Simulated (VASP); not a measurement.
# CsAuF3 (Pm-3m) in VASP: a series of runs, part 2 of 2

VASP 6.6.1. Earlier steps stand in the parts before.

## (3) Relaxation of cell and atoms, PBEsol

Contents of INCAR:

```
SYSTEM = CsAuF3
  PREC = Accurate
  ENCUT = 600
  EDIFF = 1E-6
  ISMEAR = -1
  SIGMA = 0.1
  LREAL = .FALSE.
  LASPH = .TRUE.
  NELM = 60
  ALGO = Normal
  ISIF = 3
  LWAVE = .FALSE.
  LCHARG = .FALSE.
  GGA = PS
  IBRION = 2
  NSW = 80
  EDIFFG = -0.01
```

Contents of KPOINTS:

```
regular mesh
0
G
  3 3 3
  0 0 0
```

Contents of POSCAR:

```
CsAuF3
1.0
    4.5676770000      0.0000000000      0.0000000000
    0.0000000000      4.5676770000      0.0000000000
    0.0000000000      0.0000000000      4.5676770000
Cs Au F
1 1 3
Direct
    0.5000000000      0.5000000000      0.5000000000
    0.0000000000      0.0000000000      0.0000000000
    0.0000000000      0.0000000000      0.5000000000
    0.5000000000      0.0000000000      0.0000000000
    0.0000000000      0.5000000000      0.0000000000
```

Potentials or basis: VASP PAW PBE potentials, release 64 (Cs_sv, Au, F).

Started as:

```sh
$ cat potpaw_PBE.64/Cs_sv/POTCAR potpaw_PBE.64/Au/POTCAR potpaw_PBE.64/F/POTCAR > POTCAR
$ mpirun -np 1 vasp_std > vasp.out
```

OUTCAR:

```text
SYSTEM = CsAuF3
   PREC = Accurate
   ENCUT = 600
   EDIFF = 1E-6
   ISMEAR = -1
   LREAL = .FALSE.
   LASPH = .TRUE.
   NELM = 60
   ISIF = 3
   GGA = PS
   IBRION = 2
   NSW = 80
   EDIFFG = -0.01

 ion  position               nearest neighbor table
   1  0.500  0.500  0.500-
   2  0.000  0.000  0.000-   3 2.28   4 2.28   5 2.28   3 2.28   5 2.28   4 2.28
   3  0.000  0.000  0.500-   2 2.28   2 2.28
   4  0.500  0.000  0.000-   2 2.28   2 2.28
   5  0.000  0.500  0.000-   2 2.28   2 2.28

  LATTYP: Found a simple cubic cell.
 ALAT       =     4.5676770000

  Lattice vectors:

 A1 = (   4.5676770000,   0.0000000000,   0.0000000000)
 A2 = (   0.0000000000,   4.5676770000,   0.0000000000)
 A3 = (   0.0000000000,   0.0000000000,   4.5676770000)

Analysis of symmetry for initial positions (statically):
=====================================================================
 Subroutine PRICEL returns:
 Original cell was already a primitive cell.

 Routine SETGRP: Setting up the symmetry group for a
 simple cubic supercell.

[... 201 lines left out ...]

 E-fermi :   1.9115     XC(G=0):  -9.8830

 val. band max:        1.8968978984   @ k =   0.3333   0.3333   0.3333
 cond. band min:       1.9142098671   @ k =   0.3333   0.3333   0.0000
 fundamental gap:      0.0173119687
 Fermi energy:         1.9114671079

 k-point     1 :       0.0000    0.0000    0.0000
  band No.  band energies     occupation
      1     -20.8294      2.00000
      2     -20.4937      2.00000
      3     -20.4937      2.00000
      4     -17.9806      2.00000
      5      -5.1240      2.00000
      6      -5.1240      2.00000
[... 97 lines left out ...]
     23       8.1734      0.00000
     24       8.1734      0.00000

------------------------ aborting loop because EDIFF is reached ----------------------------------------

  FORCE on cell =-STRESS in cart. coord.  units (eV):
  Direction    XX          YY          ZZ          XY          YZ          ZX
  --------------------------------------------------------------------------------------
  -------------------------------------------------------------------------------------
  Total       -0.0366638     -0.0366638     -0.0366638     -0.0000000      0.0000000     -0.0000000
  in kB       -0.6541593     -0.6541593     -0.6541593     -0.0000000      0.0000000     -0.0000000
  external PRESSURE =      -0.6541593 kB  Pullay stress =       0.0000000 kB

 VOLUME and BASIS-vectors are now :
 -----------------------------------------------------------------------------
  energy-cutoff  :      600.00
  volume of cell :       89.80
      direct lattice vectors                 reciprocal lattice vectors
     4.478040390  0.000000000  0.000000000     0.223311965 -0.000000000  0.000000000
     0.000000000  4.478040390  0.000000000    -0.000000000  0.223311965  0.000000000
    -0.000000000 -0.000000000  4.478040390    -0.000000000 -0.000000000  0.223311965

 POSITION                                       TOTAL-FORCE (eV/Angst)
 -----------------------------------------------------------------------------------
      2.23902      2.23902      2.23902         0.000000      0.000000      0.000000
      0.00000      0.00000      0.00000        -0.000000      0.000000      0.000000
     -0.00000     -0.00000      2.23902        -0.000000     -0.000000      0.000000
      2.23902      0.00000      0.00000        -0.000000      0.000000      0.000000
      0.00000      2.23902      0.00000         0.000000      0.000000      0.000000
 -----------------------------------------------------------------------------------
    total drift:                                0.000000      0.000000     -0.000000

  FREE ENERGIE OF THE ION-ELECTRON SYSTEM (eV)
  ---------------------------------------------------
  free  energy   TOTEN  =       -18.8154857419 eV

  energy  without entropy=      -18.6720084463  energy(sigma->0) =      -18.74374709

 reached required accuracy - stopping structural energy minimisation
```

OSZICAR:

```text
N       E                     dE             d eps       ncg     rms          rms(c)
DAV:   1     0.338505795012E+03    0.33851E+03   -0.23435E+04   192   0.176E+03
DAV:   2     0.248331947838E+00   -0.33826E+03   -0.33212E+03   240   0.358E+02
DAV:   3    -0.216306635348E+02   -0.21879E+02   -0.21731E+02   240   0.998E+01
[... 17 lines left out ...]
DAV:   6    -0.188155230934E+02    0.38598E-03   -0.47089E-03   240   0.676E-01    0.777E-02
DAV:   7    -0.188154823351E+02    0.40758E-04   -0.44057E-04   200   0.222E-01    0.198E-02
DAV:   8    -0.188154895191E+02   -0.71839E-05   -0.79179E-05   224   0.614E-02    0.141E-02
DAV:   9    -0.188154861416E+02    0.33775E-05   -0.58199E-06   200   0.212E-02    0.361E-03
DAV:  10    -0.188154857419E+02    0.39972E-06   -0.26495E-06   168   0.123E-02
   2 F= -.18815486E+02 E0= -.18743747E+02  d E =-.638194E-01
```

CONTCAR:

```text
CsAuF3
   1.00000000000000
     4.4780403899840202    0.0000000000000000    0.0000000000000000
     0.0000000000000000    4.4780403899840202    0.0000000000000000
    -0.0000000000000000   -0.0000000000000000    4.4780403899840202
  Cs              Au              F
     1     1     3
Direct
     0.5000000000000000    0.5000000000000000    0.5000000000000000
     0.0000000000000000    0.0000000000000000    0.0000000000000000
     0.0000000000000000    0.0000000000000000    0.5000000000000000
     0.5000000000000000    0.0000000000000000    0.0000000000000000
     0.0000000000000000    0.5000000000000000    0.0000000000000000

  0.00000000E+00  0.00000000E+00  0.00000000E+00
  0.00000000E+00  0.00000000E+00  0.00000000E+00
  0.00000000E+00  0.00000000E+00  0.00000000E+00
  0.00000000E+00  0.00000000E+00  0.00000000E+00
  0.00000000E+00  0.00000000E+00  0.00000000E+00
```

Wall time 47 s (1 thread of AMD EPYC 7R13, shared host); peak memory 0.19 GiB.

What came out:

```
Free energy                            : -18.8155 eV
Relaxed volume                         : 17.96 Å³/atom
Relaxed cell                           : a = 4.478 Å, b = 4.478 Å, c = 4.478 Å, α = 90.00°, β = 90.00°, γ = 90.00°
Space group after relaxing (to 0.05 Å) : Pm-3m (No. 221)
Energy gained by relaxing              : 12.8 meV/atom
Ionic steps                            : 2
Pressure after relaxing                : -0.1 GPa
Band gap on the k mesh                 : none (metal or under the smearing width)
```

Step by step:
| step | energy change (eV) | largest force (eV/Å) | pressure (GPa) | volume (Å³) |
| --- | --- | --- | --- | --- |
| 1 | 0.0000 | 0.0000 | -3.42 | 95.30 |
| 2 | -0.0638 | 0.0000 | -0.07 | 89.80 |

Final structure:
```
CELL_PARAMETERS angstrom
4.47804 0.00000 0.00000
0.00000 4.47804 0.00000
0.00000 0.00000 4.47804
ATOMIC_POSITIONS crystal
Cs 0.50000 0.50000 0.50000
Au 0.00000 0.00000 0.00000
F 0.00000 0.00000 0.50000
F 0.50000 0.00000 0.00000
F 0.00000 0.50000 0.00000
```

Levels at points of the mesh, in eV from the Fermi level:
```csv
k point,band 18,band 19,band 20,band 21,band 22,band 23,band 24
"(0.00, 0.00, 0.00)",-3.06,-3.06,-2.45,-2.45,0.75,5.58,5.58
```

Caveat: the k mesh is coarse (spacing up to 0.46 Å⁻¹), so the values aren't converged; the PAW data sets were made with another functional, which shifts forces and pressure a little; an odd number of electrons without spin polarisation forces a metal; a magnetic or distorted state may lie lower. Spin-orbit coupling is left out, which matters for the levels of Au, Cs.
